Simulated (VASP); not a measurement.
# LuNi3 (Pm-3m) in VASP: notebook

The runs below take LuNi3 through single point, with PBEsol.

Program: VASP 6.6.1. These are calculated values, not measurements. Logs are shortened: lines on timing, memory, paths and dates and some standing lists are left out, and cuts for length are marked.

**1. The structure**

Symmetry: Pm-3m, No. 221, cubic system. The conventional cell has a = 3.790 Å, b = 3.790 Å, c = 3.790 Å, α = 90.00°, β = 90.00°, γ = 90.00°. Around Lu (site symmetry m-3m) lie 12 Ni at 2.68 Å. Ni (site symmetry 4/mmm) has 4 Lu at 2.68 Å and 8 Ni at 2.68 Å as nearest neighbours.

The cell comes from a database or a generator and needn't be the stable form of this composition.

**2. Single point, PBEsol, collinear spin, typed start**

File INCAR:

```
ALGO = Normal
EDIFF = 1E-6
ENCUT = 520
GGA = PS
ISIF = 2
ISMEAR = -1
ISPIN = 2
LASPH = True
LCHARG = False
LMAXMIX = 4
LORBIT = 11
LREAL = False
LWAVE = False
MAGMOM = 0 1.5 1.5 1.5
NBANDS = 40
NELM = 150
PREC = Accurate
SIGMA = 0.1
```

File KPOINTS:

```
k-points
0
Gamma
  6 6 6
```

File POSCAR:

```
LuNi3
1.0
    3.7901400000      0.0000000000      0.0000000000
    0.0000000000      3.7901400000      0.0000000000
    0.0000000000      0.0000000000      3.7901400000
Lu Ni
1 3
Direct
    0.0000000000      0.0000000000      0.0000000000
    0.0000000000      0.5000000000      0.5000000000
    0.5000000000      0.0000000000      0.5000000000
    0.5000000000      0.5000000000      0.0000000000
```

Potentials or basis: VASP PAW PBE potentials, release 64 (Lu, Ni).

Launch:

```sh
$ cat potpaw_PBE.64/Lu/POTCAR potpaw_PBE.64/Ni/POTCAR > POTCAR
$ mpirun -np 1 vasp_std > vasp.out
```

OUTCAR:

```text
EDIFF = 1E-6
   ENCUT = 520
   GGA = PS
   ISIF = 2
   ISMEAR = -1
   ISPIN = 2
   LASPH = True
   LORBIT = 11
   LREAL = False
   NELM = 150
   PREC = Accurate

 ion  position               nearest neighbor table
   1  0.000  0.000  0.000-   2 2.68   3 2.68   4 2.68   2 2.68   3 2.68   2 2.68   4 2.68   2 2.68
                             3 2.68   4 2.68   3 2.68   4 2.68
   2  0.000  0.500  0.500-   1 2.68   3 2.68   4 2.68   1 2.68   4 2.68   1 2.68   3 2.68   1 2.68
                             3 2.68   4 2.68   4 2.68   3 2.68
   3  0.500  0.000  0.500-   1 2.68   2 2.68   4 2.68   1 2.68   4 2.68   2 2.68   4 2.68   4 2.68
                             1 2.68   2 2.68   1 2.68   2 2.68
   4  0.500  0.500  0.000-   1 2.68   2 2.68   3 2.68   2 2.68   3 2.68   1 2.68   3 2.68   3 2.68
                             1 2.68   2 2.68   2 2.68   1 2.68

  LATTYP: Found a simple cubic cell.
 ALAT       =     3.7901400000

  Lattice vectors:

 A1 = (   3.7901400000,   0.0000000000,   0.0000000000)
 A2 = (   0.0000000000,   3.7901400000,   0.0000000000)
 A3 = (   0.0000000000,   0.0000000000,   3.7901400000)

Analysis of symmetry for initial positions (statically):
=====================================================================
 Subroutine PRICEL returns:
 Original cell was already a primitive cell.

 Routine SETGRP: Setting up the symmetry group for a
 simple cubic supercell.

 Subroutine GETGRP returns: Found 48 space group operations
 (whereof 48 operations were pure point group operations)
 out of a pool of 48 trial point group operations.

The static configuration has the point symmetry O_h .

Analysis of symmetry for dynamics (positions and initial velocities):
=====================================================================
 Subroutine PRICEL returns:
 Original cell was already a primitive cell.

 Routine SETGRP: Setting up the symmetry group for a
 simple cubic supercell.

 Subroutine GETGRP returns: Found 48 space group operations
 (whereof 48 operations were pure point group operations)
 out of a pool of 48 trial point group operations.

The dynamic configuration has the point symmetry O_h .

Analysis of structural, dynamic, and magnetic symmetry:
=====================================================================
 Subroutine PRICEL returns:
 Original cell was already a primitive cell.

 Routine SETGRP: Setting up the symmetry group for a
 simple cubic supercell.

 Subroutine GETGRP returns: Found 48 space group operations
 (whereof 48 operations were pure point group operations)
 out of a pool of 48 trial point group operations.

The overall configuration has the point symmetry O_h .

 Subroutine INISYM returns: Found 48 space group operations
 (whereof 48 operations are pure point group operations),
 and found     1 'primitive' translations

----------------------------------------------------------------------------------------

                                     Primitive cell

  volume of cell :      54.4460

  direct lattice vectors                    reciprocal lattice vectors
     3.790140000  0.000000000  0.000000000     0.263842497  0.000000000  0.000000000
     0.000000000  3.790140000  0.000000000     0.000000000  0.263842497  0.000000000
     0.000000000  0.000000000  3.790140000     0.000000000  0.000000000  0.263842497

  length of vectors
     3.790140000  3.790140000  3.790140000     0.263842497  0.263842497  0.263842497

  position of ions in fractional coordinates (direct lattice)
     0.000000000  0.000000000  0.000000000
     0.000000000  0.500000000  0.500000000
     0.500000000  0.000000000  0.500000000
     0.500000000  0.500000000  0.000000000

  ion indices of the primitive-cell ions
   primitive index   ion index
                 1           1
                 2           2
                 3           3
                 4           4

----------------------------------------------------------------------------------------

 KPOINTS: k-points

[... 24 lines left out ...]
  0.000000  0.000000  0.000000      1.000000
  0.166667  0.000000  0.000000      6.000000
  0.333333  0.000000  0.000000      6.000000
  0.500000  0.000000  0.000000      3.000000
  0.166667  0.166667  0.000000     12.000000
  0.333333  0.166667  0.000000     24.000000
[... 12 lines left out ...]
  0.500000  0.500000  0.333333      6.000000
  0.500000  0.500000  0.500000      1.000000
   k-points           NKPTS =     20   k-points in BZ     NKDIM =     20   number of bands    NBANDS=     40
   number of dos      NEDOS =    301   number of ions     NIONS =      4
   total plane-waves  NPLWV =  21952
   dimension x,y,z NGX =    28 NGY =   28 NGZ =   28
   dimension x,y,z NGXF=    56 NGYF=   56 NGZF=   56
   ions per type =               1   3
   NGX,Y,Z   is equivalent  to a cutoff of  12.28, 12.28, 12.28 a.u.
   NGXF,Y,Z  is equivalent  to a cutoff of  24.56, 24.56, 24.56 a.u.
 SYSTEM =  unknown system
   PREC   = accura    normal or accurate (medium, high low for compatibility)
   ISTART =      0    job   : 0-new  1-cont  2-samecut
   ICHARG =      2    charge: 1-file 2-atom 10-const
   ISPIN  =      2    spin polarized calculation?
   LNONCOLLINEAR =      F non collinear calculations
   LSORBIT =      F    spin-orbit coupling
   LASPH  =      T    aspherical Exc in radial PAW
   ENCUT  =  520.0 eV  38.22 Ry    6.18 a.u.   7.05  7.05  7.05*2*pi/ulx,y,z
   NELM   =    150;   NELMIN=  2; NELMDL= -5     # of ELM steps
   EDIFF  = 0.1E-05   stopping-criterion for ELM
   LREAL  =      F    real-space projection
   EDIFFG = 0.1E-04   stopping-criterion for IOM
   NSW    =      0    number of steps for IOM
   IBRION =     -1    ionic relax: 0-MD 1-quasi-New 2-CG
   NFREE  =      0    steps in history (QN), initial steepest desc. (CG)
   ISIF   =      2    stress and relaxation
   ISYM   =      2    0-nonsym 1-usesym 2-fastsym
   POTIM  = 0.5000    time-step for ionic-motion
   TEBEG  =    0.0;   TEEND  =   0.0 temperature during run
   PSTRESS=    0.0 pullay stress
   NELECT =      55.0000    total number of electrons
   NUPDOWN=      -1.0000    fix difference up-down
   EMIN   =  10.00;   EMAX   =-10.00  energy-range for DOS
   EFERMI =   0.00;   METHOD = LEGACY
   ISMEAR =    -1;   SIGMA  =   0.10  broadening in eV -4-tet -1-fermi 0-gaus
   EFERMI_NEDOS =   21; number of points for ismear=-14 and -15
   IALGO  =     38    algorithm
   IMIX   =      4    mixing-type and parameters
     AMIX     =   0.40;   BMIX     =  1.00
     AMIX_MAG =   1.60;   BMIX_MAG =  1.00
  volume/ion in A,a.u.               =      13.61        91.85
  Fermi-wavevector in a.u.,A,eV,Ry     =   1.642633  3.104126 36.711816  2.698242
  Thomas-Fermi vector in A             =   2.732902
   LORBIT       =     11    0 simple, 1 ext, 2 COOP (PROOUT), +10 PAW based schemes
   GGA     = PS    functional components
   LHFCALC =     F    Hartree Fock is set to
   AEXX    =    0.0000 exact exchange contribution
   IVDW    =     0    specifies the selected vdW correction
   LEPSILON=     F    determine dielectric tensor
   LRPA    =     F    only Hartree local field effects (RPA)
 spin polarized calculation
  energy-cutoff  :      520.00
  volume of cell :       54.45
 maximum number of plane-waves:      1492
   NGX = 15   NGY = 15   NGZ = 15

 number of electron      55.0000061 magnetization       0.0015858

 number of electron      55.0000061 magnetization      -0.0013198

 Free energy of the ion-electron system (eV)
  ---------------------------------------------------
  ext. energy  EPLUGINS =         0.00000000
  ---------------------------------------------------
  free energy    TOTEN  =       -24.63834709 eV

  energy without entropy =      -24.49094388  energy(sigma->0) =      -24.56464549

 E-fermi :   6.2094     XC(G=0): -12.9789

 val. band max:        6.1874311847   @ k =   0.5000   0.3333   0.3333
 cond. band min:       6.2794270630   @ k =   0.0000   0.0000   0.0000
 fundamental gap:      0.0919958783
 Fermi energy:         6.2094256697

 spin component 1

 k-point     1 :       0.0000    0.0000    0.0000
  band No.  band energies     occupation
      1     -48.4418      1.00000
      2     -19.1956      1.00000
      3     -19.1956      1.00000
      4     -19.1956      1.00000
      5      -1.3950      1.00000
      6       2.4627      1.00000
[... 829 lines left out ...]
     38      17.9676      0.00000
     39      17.9676      0.00000
 Fermi energy:         6.2094256697

 spin component 2

 k-point     1 :       0.0000    0.0000    0.0000
  band No.  band energies     occupation
      1     -48.4418      1.00000
      2     -19.1956      1.00000
      3     -19.1956      1.00000
      4     -19.1956      1.00000
      5      -1.3949      1.00000
      6       2.4625      1.00000
[... 829 lines left out ...]
     38      17.9676      0.00000
     39      17.9676      0.00000
 [bands above 39 left out]

------------------------ aborting loop because EDIFF is reached ----------------------------------------

  FORCE on cell =-STRESS in cart. coord.  units (eV):
  Direction    XX          YY          ZZ          XY          YZ          ZX
  --------------------------------------------------------------------------------------
  -------------------------------------------------------------------------------------
  Total       -1.5283365     -1.5283365     -1.5283365      0.0000000      0.0000000     -0.0000000
  in kB      -44.9742386    -44.9742386    -44.9742386      0.0000000      0.0000000     -0.0000000
  external PRESSURE =     -44.9742386 kB  Pullay stress =       0.0000000 kB

 VOLUME and BASIS-vectors are now :
 -----------------------------------------------------------------------------
  energy-cutoff  :      520.00
  volume of cell :       54.45
      direct lattice vectors                 reciprocal lattice vectors
     3.790140000  0.000000000  0.000000000     0.263842497  0.000000000  0.000000000
     0.000000000  3.790140000  0.000000000     0.000000000  0.263842497  0.000000000
     0.000000000  0.000000000  3.790140000     0.000000000  0.000000000  0.263842497

 POSITION                                       TOTAL-FORCE (eV/Angst)
 -----------------------------------------------------------------------------------
      0.00000      0.00000      0.00000         0.000000      0.000000      0.000000
      0.00000      1.89507      1.89507         0.000000      0.000000      0.000000
      1.89507      0.00000      1.89507         0.000000      0.000000      0.000000
      1.89507      1.89507      0.00000         0.000000      0.000000      0.000000
 -----------------------------------------------------------------------------------
    total drift:                               -0.000000      0.000000      0.000000

  FREE ENERGIE OF THE ION-ELECTRON SYSTEM (eV)
  ---------------------------------------------------
  free  energy   TOTEN  =       -24.6383470914 eV

  energy  without entropy=      -24.4909438821  energy(sigma->0) =      -24.56464549

 total charge

# of ion       s       p       d       f       tot
--------------------------------------------------
    1        2.366   6.121   1.115  14.043  23.645
    2        0.496   0.388   8.380   0.000   9.263
    3        0.496   0.388   8.380   0.000   9.263
    4        0.496   0.388   8.380   0.000   9.263
--------------------------------------------------
tot          3.854   7.284  26.255  14.043  51.435

 magnetization (x)

# of ion       s       p       d       f       tot
--------------------------------------------------
    1        0.000   0.000   0.000   0.000   0.000
    2        0.000   0.000  -0.001   0.000  -0.001
    3        0.000   0.000  -0.001   0.000  -0.001
    4        0.000   0.000  -0.001   0.000  -0.001
--------------------------------------------------
tot          0.000   0.000  -0.002   0.000  -0.001
```

It used 110 s of CPU time on 1 thread of Intel Xeon 6975P-C (shared host), which was overloaded at the time.

Results:

* Free energy: -24.6383 eV
* Pressure: -4.5 GPa
* Band gap on the k mesh: none (metal or under the smearing width)
* Net moment: 0.00 μB per cell
* Valence electrons inside the program's atomic spheres: Lu 23.64; Ni 9.26

Levels at points of the mesh, in eV from the Fermi level:
Spin up:
```csv
k point,band 26,band 27,band 28,band 29,band 30,band 31
"(0.00, 0.00, 0.00)",0.07,0.07,3.16,3.16,3.25,3.25
"(0.50, 0.00, 0.00)",-0.79,-0.33,0.07,2.22,2.22,2.65
"(0.50, 0.50, 0.00)",-0.88,-0.71,-0.63,1.36,1.36,3.28
"(0.50, 0.50, 0.50)",-0.10,-0.03,1.48,1.48,1.48,2.05
```
Spin down:
```
           k point  band 24  band 25  band 26  band 27  band 28  band 29  band 30  band 31  band 32  band 33
(0.00, 0.00, 0.00)    -0.18     0.07     0.07     0.07     3.16     3.16     3.25     3.25     3.25     6.55
(0.50, 0.00, 0.00)    -0.80    -0.80    -0.79    -0.33     0.07     2.22     2.22     2.65     5.62     6.37
(0.50, 0.50, 0.00)    -1.02    -0.88    -0.88    -0.71    -0.63     1.36     1.36     3.28     3.28     6.06
(0.50, 0.50, 0.50)    -0.10    -0.10    -0.10    -0.03     1.48     1.48     1.48     2.05     2.05     2.05
```

Caveat: the starting moments collapsed, and a magnetic state may lie lower; the PAW data sets were made with another functional, which shifts forces and pressure a little; spin-orbit coupling is left out, which moves the levels of the heavy elements.

(Part 1 of 2 ends here.)
